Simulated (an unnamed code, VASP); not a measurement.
# Cross-check of MgF2 (Sellaite) between VASP and the unnamed code, part 2 of 3

Aim: how closely do two programs agree when they are given the same cell, functional and k mesh? The cell is taken from a series of runs on this material, whose earlier steps may have relaxed, scaled, displaced or heated it; both programs get it as it stands.

VASP 6.6.1 and the unnamed code.

So far: The structure; the unnamed code: zone-centre phonons, PBEsol.

## (3) VASP: zone-centre phonons, PBEsol

Level of this step: PBEsol; plane waves and PAW (F, Mg) (VASP).

The same cell, functional and mesh now go to VASP, with its own data sets.

Lines of VASP's logs that name or quote its potential files are left out.

File INCAR:

```
SYSTEM = MgF2
PREC = Accurate
ENCUT = 600
EDIFF = 1E-08
NELM = 120
ISMEAR = 0
SIGMA = 0.01
LREAL = .FALSE.
ALGO = Normal
GGA = PS
NBANDS = 22
LORBIT = 11
LWAVE = .FALSE.
LCHARG = .FALSE.
ISIF = 2
IBRION = 8
LEPSILON = .TRUE.
LASPH = .TRUE.
GGA_COMPAT = .FALSE.
EFERMI = MIDGAP
KPAR = 2
```

File POSCAR:

```
MgF2
1.0
    4.5472751495      0.0000000000      0.0000000000
    0.0000000000      4.5472751495      0.0000000000
    0.0000000000      0.0000000000      3.1052943795
F Mg
4 2
Direct
    0.3038594952      0.3038594952      0.0000000000
    0.1961405048      0.8038594952      0.5000000000
    0.6961405048      0.6961405048      0.0000000000
    0.8038594952      0.1961405048      0.5000000000
    0.0000000000      0.0000000000      0.0000000000
    0.5000000000      0.5000000000      0.5000000000
```

File KPOINTS:

```
Automatic mesh
0
Gamma
8 8 8
0 0 0
```

Potentials, in the order of the species: F and Mg (PBE family, release 64).

Launch:

```bash
$ mpirun -np 2 vasp_std
```

Log:

```text
[banner, memory and clock lines left out]
running    2 mpi-ranks, on    1 nodes
 distrk:  each k-point on    1 cores,    2 groups
 distr:  one band on    1 cores,    1 groups

 POSCAR found type information on POSCAR F Mg
 POSCAR found :  2 types and       6 ions
|                                                                             |
|               ----> ADVICE to this user running VASP <----                  |
|                                                                             |
|     You enforced a specific xc type in the INCAR file but a different       |
|     [... a line on the potential file left out ...]
|     I HOPE YOU KNOW WHAT YOU ARE DOING!                                     |
|                                                                             |

 LDA part: xc-table for (Slater+PW92), standard interpolation
 POSCAR, INCAR and KPOINTS ok, starting setup
 FFT: planning ... GRIDC
 FFT: planning ... GRID_SOFT
 FFT: planning ... GRID
 WAVECAR not read
 entering main loop
       N       E                     dE             d eps       ncg     rms          rms(c)
DAV:   1     0.206031653932E+03    0.20603E+03   -0.19544E+04  3412   0.154E+03
DAV:   2    -0.246121710260E+02   -0.23064E+03   -0.22134E+03  4160   0.333E+02
DAV:   3    -0.346831599238E+02   -0.10071E+02   -0.10045E+02  4098   0.696E+01
DAV:   4    -0.347445309908E+02   -0.61371E-01   -0.61365E-01  3798   0.621E+00
DAV:   5    -0.347448585731E+02   -0.32758E-03   -0.32757E-03  4038   0.451E-01    0.903E+00
DAV:   6    -0.325705434471E+02    0.21743E+01   -0.78222E+00  3900   0.210E+01    0.295E+00
DAV:   7    -0.325672664107E+02    0.32770E-02   -0.83177E-02  3444   0.205E+00    0.185E+00
DAV:   8    -0.325829251139E+02   -0.15659E-01   -0.42925E-02  3834   0.237E+00    0.187E-01
DAV:   9    -0.325834231773E+02   -0.49806E-03   -0.36328E-03  3870   0.438E-01    0.842E-02
DAV:  10    -0.325835267345E+02   -0.10356E-03   -0.30531E-04  3870   0.151E-01    0.139E-02
DAV:  11    -0.325835264928E+02    0.24168E-06   -0.18172E-05  3684   0.344E-02    0.323E-03
DAV:  12    -0.325835269282E+02   -0.43542E-06   -0.12046E-06  4038   0.904E-03    0.178E-03
DAV:  13    -0.325835268748E+02    0.53491E-07   -0.35121E-07  3888   0.477E-03    0.694E-04
DAV:  14    -0.325835268800E+02   -0.52441E-08   -0.26648E-08  3240   0.131E-03
   1 F= -.32583527E+02 E0= -.32583527E+02  d E =0.000000E+00
 Linear response reoptimize wavefunctions to high precision
DAV:   1    -0.325835268867E+02   -0.67348E-08   -0.19764E-09  2526   0.378E-04
DAV:   2    -0.325835268867E+02    0.95497E-11   -0.13265E-10  2208   0.858E-05
 Linear response G [H, r] |phi>, progress :
  Direction:   1
       N       E                     dE             d eps       ncg     rms
RMM:   1    -0.112477419726E+03   -0.11248E+03    0.13191E+02  6615   0.953E+01
RMM:   2    -0.112783439606E+03   -0.30602E+00   -0.30532E+00  5495   0.123E+01
RMM:   3    -0.112790477413E+03   -0.70378E-02   -0.25938E-02  5850   0.903E-01
RMM:   4    -0.112790626744E+03   -0.14933E-03   -0.11664E-03  5924   0.859E-02
RMM:   5    -0.112790609268E+03    0.17476E-04   -0.79808E-04  6029   0.114E-02
RMM:   6    -0.112790594681E+03    0.14587E-04   -0.96582E-03  5756   0.333E-03
RMM:   7    -0.112790611992E+03   -0.17311E-04   -0.10214E-02  4592   0.245E-03
RMM:   8    -0.112790643946E+03   -0.31954E-04   -0.10188E-02  3370   0.236E-03
RMM:   9    -0.112790588360E+03    0.55585E-04   -0.84743E-03  3273   0.236E-03
RMM:  10    -0.112790610877E+03   -0.22517E-04   -0.10486E-02  3310   0.236E-03
 Linear response G [H, r] |phi>, progress :
  Direction:   2
       N       E                     dE             d eps       ncg     rms
RMM:   1    -0.112889223793E+03   -0.11289E+03    0.13866E+02  6546   0.953E+01
RMM:   2    -0.112726855574E+03    0.16237E+00   -0.29874E+00  5524   0.127E+01
RMM:   3    -0.112734268550E+03   -0.74130E-02   -0.21636E-02  5924   0.876E-01
RMM:   4    -0.112734369651E+03   -0.10110E-03   -0.90545E-04  6068   0.834E-02
RMM:   5    -0.112734359914E+03    0.97370E-05   -0.62566E-04  6157   0.109E-02
RMM:   6    -0.112734309728E+03    0.50186E-04   -0.80484E-03  5882   0.283E-03
RMM:   7    -0.112734342326E+03   -0.32599E-04   -0.10879E-02  4770   0.193E-03
RMM:   8    -0.112734357999E+03   -0.15673E-04   -0.10642E-02  3475   0.183E-03
RMM:   9    -0.112734311452E+03    0.46547E-04   -0.67727E-03  3405   0.184E-03
RMM:  10    -0.112734317699E+03   -0.62464E-05   -0.11330E-02  3409   0.183E-03
 Linear response G [H, r] |phi>, progress :
  Direction:   3
       N       E                     dE             d eps       ncg     rms
RMM:   1    -0.112772137839E+03   -0.11277E+03    0.12419E+02  6345   0.932E+01
RMM:   2    -0.112567957675E+03    0.20418E+00   -0.28394E+00  5369   0.117E+01
RMM:   3    -0.112575895361E+03   -0.79377E-02   -0.18307E-02  5705   0.832E-01
[...]
RMM:   1    -0.192601520934E+00   -0.19260E+00   -0.35443E-01  6084   0.218E+00
RMM:   2    -0.191214747109E+00    0.13868E-02   -0.25090E-03  5330   0.326E-01
RMM:   3    -0.191221416698E+00   -0.66696E-05   -0.16232E-05  5645   0.227E-02
RMM:   4    -0.191221549094E+00   -0.13240E-06   -0.16232E-07  5635   0.214E-03
RMM:   5    -0.191221550487E+00   -0.13931E-08   -0.11097E-08  4387   0.275E-04
 change of polarisation eV/A/(eV/A) component  3 :    -0.022    -0.017     0.382
[...]
RMM:   1    -0.192601520934E+00   -0.19260E+00   -0.35443E-01  6084   0.218E+00
RMM:   2    -0.191214729968E+00    0.13868E-02   -0.25090E-03  5327   0.326E-01    0.686E-01
RMM:   3    -0.188276725662E+00    0.29380E-02   -0.26871E-03  4962   0.400E-01    0.409E-01
RMM:   4    -0.199590454111E+00   -0.11314E-01   -0.55479E-03  5132   0.576E-01    0.441E-02
RMM:   5    -0.201119791179E+00   -0.15293E-02   -0.80217E-05  5590   0.761E-02    0.544E-03
RMM:   6    -0.201246089712E+00   -0.12630E-03   -0.89744E-07  5486   0.699E-03    0.246E-03
RMM:   7    -0.201306696107E+00   -0.60606E-04   -0.22611E-07  5533   0.366E-03    0.245E-04
RMM:   8    -0.201308182137E+00   -0.14860E-05   -0.75293E-09  5447   0.426E-04    0.964E-05
RMM:   9    -0.201309135503E+00   -0.95337E-06   -0.85545E-09  4723   0.250E-04    0.957E-06
 change of polarisation eV/A/(eV/A) component  3 :    -0.022    -0.017     0.367
 dielectric tensor                  component  3 :    -0.061    -0.049     2.034
 Linear response DOF=           4
 Linear response progress:
  Degree of freedom:   1/  4
       N       E                     dE             d eps       ncg     rms          rms(c)
RMM:   1    -0.539678056676E+00   -0.53968E+00    0.65937E-01 13389   0.468E+00
RMM:   2    -0.537570224352E+00    0.21078E-02   -0.54845E-03 12135   0.606E-01    0.958E-02
RMM:   3    -0.538934594544E+00   -0.13644E-02   -0.42383E-04 11111   0.142E-01    0.516E-02
RMM:   4    -0.540766274723E+00   -0.18317E-02   -0.41059E-04 11273   0.126E-01    0.115E-02
RMM:   5    -0.540773633803E+00   -0.73591E-05   -0.13854E-05 12701   0.230E-02    0.358E-03
RMM:   6    -0.540734288767E+00    0.39345E-04   -0.58961E-07 13273   0.548E-03    0.693E-04
RMM:   7    -0.540744421953E+00   -0.10133E-04   -0.29086E-08 12554   0.103E-03    0.355E-04
RMM:   8    -0.540742372853E+00    0.20491E-05   -0.16154E-08 13447   0.559E-04    0.629E-05
RMM:   9    -0.540741419573E+00    0.95328E-06   -0.10317E-08 13553   0.149E-04    0.249E-05
RMM:  10    -0.540741462165E+00   -0.42591E-07   -0.13562E-08 13190   0.851E-05    0.927E-06
RMM:  11    -0.540741600978E+00   -0.13881E-06   -0.12978E-08 13841   0.647E-05    0.285E-06
RMM:  12    -0.540741567276E+00    0.33702E-07   -0.12626E-08 13237   0.557E-05    0.685E-07
RMM:  13    -0.540741572992E+00   -0.57157E-08   -0.89363E-09 10027   0.511E-05    0.233E-07
 first order change of Fermi-energy  -0.21461E-01
 force on displaced ion       1 direction 1 :  -8.165  -5.078   0.000
 Born effective charge ion    1 direction 1 :  -0.980  -0.188   0.000
 Linear response progress:
  Degree of freedom:   2/  4
       N       E                     dE             d eps       ncg     rms          rms(c)
RMM:   1    -0.525244712230E+00   -0.52524E+00    0.69317E-01 11619   0.464E+00
RMM:   2    -0.523953585795E+00    0.12911E-02   -0.50497E-03 10675   0.583E-01    0.998E-02
RMM:   3    -0.525480489561E+00   -0.15269E-02   -0.35210E-04  9413   0.133E-01    0.550E-02
RMM:   4    -0.527582534163E+00   -0.21020E-02   -0.33347E-04  9692   0.119E-01    0.123E-02
RMM:   5    -0.527621006321E+00   -0.38472E-04   -0.70783E-06 11150   0.190E-02    0.149E-03
RMM:   6    -0.527575137183E+00    0.45869E-04   -0.22104E-07 10283   0.304E-03    0.659E-04
RMM:   7    -0.527569516030E+00    0.56212E-05   -0.56185E-08 11416   0.104E-03    0.712E-05
RMM:   8    -0.527570706818E+00   -0.11908E-05   -0.50851E-09 11702   0.182E-04    0.375E-05
RMM:   9    -0.527570281695E+00    0.42512E-06   -0.26805E-09 11968   0.111E-04    0.608E-06
RMM:  10    -0.527570270965E+00    0.10730E-07   -0.43269E-09 11737   0.553E-05    0.197E-06
RMM:  11    -0.527570275104E+00   -0.41390E-08   -0.46555E-09 10227   0.496E-05    0.301E-07
 first order change of Fermi-energy   0.29008E-03
 force on displaced ion       1 direction 3 :   0.002   0.002  -6.210
 Born effective charge ion    1 direction 3 :  -0.000  -0.000  -1.035
 Linear response progress:
  Degree of freedom:   3/  4
       N       E                     dE             d eps       ncg     rms          rms(c)
RMM:   1    -0.112823179021E-01   -0.11282E-01   -0.46091E-02 22234   0.976E-01
RMM:   2    -0.305477162368E-02    0.82275E-02   -0.31782E-03 12718   0.252E-01    0.458E-02
RMM:   3    -0.272173361779E-02    0.33304E-03   -0.32412E-04 13147   0.441E-02    0.302E-02
RMM:   4    -0.258696765203E-02    0.13477E-03   -0.14330E-04 12990   0.673E-02    0.588E-03
RMM:   5    -0.257757604869E-02    0.93916E-05   -0.19159E-05 12758   0.102E-02    0.377E-03
RMM:   6    -0.257259293947E-02    0.49831E-05   -0.12199E-06 13033   0.666E-03    0.661E-04
RMM:   7    -0.257244077049E-02    0.15217E-06    0.48227E-07 13282   0.794E-04    0.333E-04
RMM:   8    -0.257265707561E-02   -0.21631E-06   -0.12917E-07 13274   0.521E-04    0.413E-05
RMM:   9    -0.257267629002E-02   -0.19214E-07   -0.10532E-07 12971   0.742E-05    0.173E-05
RMM:  10    -0.257269148502E-02   -0.15195E-07   -0.90821E-08 13634   0.352E-05    0.320E-06
RMM:  11    -0.257268668431E-02    0.48007E-08   -0.76613E-08 12823   0.826E-06    0.144E-06
 first order change of Fermi-energy   0.58540E-05
 force on displaced ion       5 direction 1 : -11.950  -1.727   0.000
 Born effective charge ion    5 direction 1 :   1.959   0.029   0.000
 Linear response progress:
  Degree of freedom:   4/  4
       N       E                     dE             d eps       ncg     rms          rms(c)
RMM:   1    -0.237499155614E-02   -0.23750E-02    0.32260E-03  8589   0.608E-01
RMM:   2    -0.221874941122E-02    0.15624E-03   -0.17370E-04  7434   0.919E-02    0.385E-02
RMM:   3    -0.219200963748E-02    0.26740E-04   -0.20743E-05  7817   0.289E-02    0.223E-02
RMM:   4    -0.219187063925E-02    0.13900E-06   -0.29681E-05  7883   0.336E-02    0.238E-03
RMM:   5    -0.218913669429E-02    0.27339E-05   -0.56449E-07  7868   0.511E-03    0.497E-04
RMM:   6    -0.218897963393E-02    0.15706E-06   -0.14245E-08  7984   0.628E-04    0.227E-04
RMM:   7    -0.218845007493E-02    0.52956E-06   -0.76553E-10  8020   0.455E-04    0.412E-05
RMM:   8    -0.218852646373E-02   -0.76389E-07   -0.87992E-10  8110   0.611E-05    0.141E-05
RMM:   9    -0.218849334300E-02    0.33121E-07    0.10480E-09  7971   0.364E-05    0.124E-06
RMM:  10    -0.218849406969E-02   -0.72669E-09    0.79399E-10  7328   0.650E-06    0.287E-07
 first order change of Fermi-energy   0.20732E-04
 force on displaced ion       5 direction 3 :   0.000   0.000  -8.953
 Born effective charge ion    5 direction 3 :   0.000   0.000   2.069
 Born effective charges drift removed
 Linear response finished
```

(Part 2 of 3 ends here.)

[Lines on the potential files, build, host, timing and source positions are cut from VASP's logs without a mark.]

[Logs are printed without paths, hosts, clocks, repeated set-up lines and the standing remarks that a program may print on its own settings, such as how far it seeks lower states.]

[Hosts, paths, dates, database ids (printed as entryN), source tags and the programs' standing remarks are cut or masked in the printed files.]

[VASP runs that did not converge can be left out without a line of their own.]
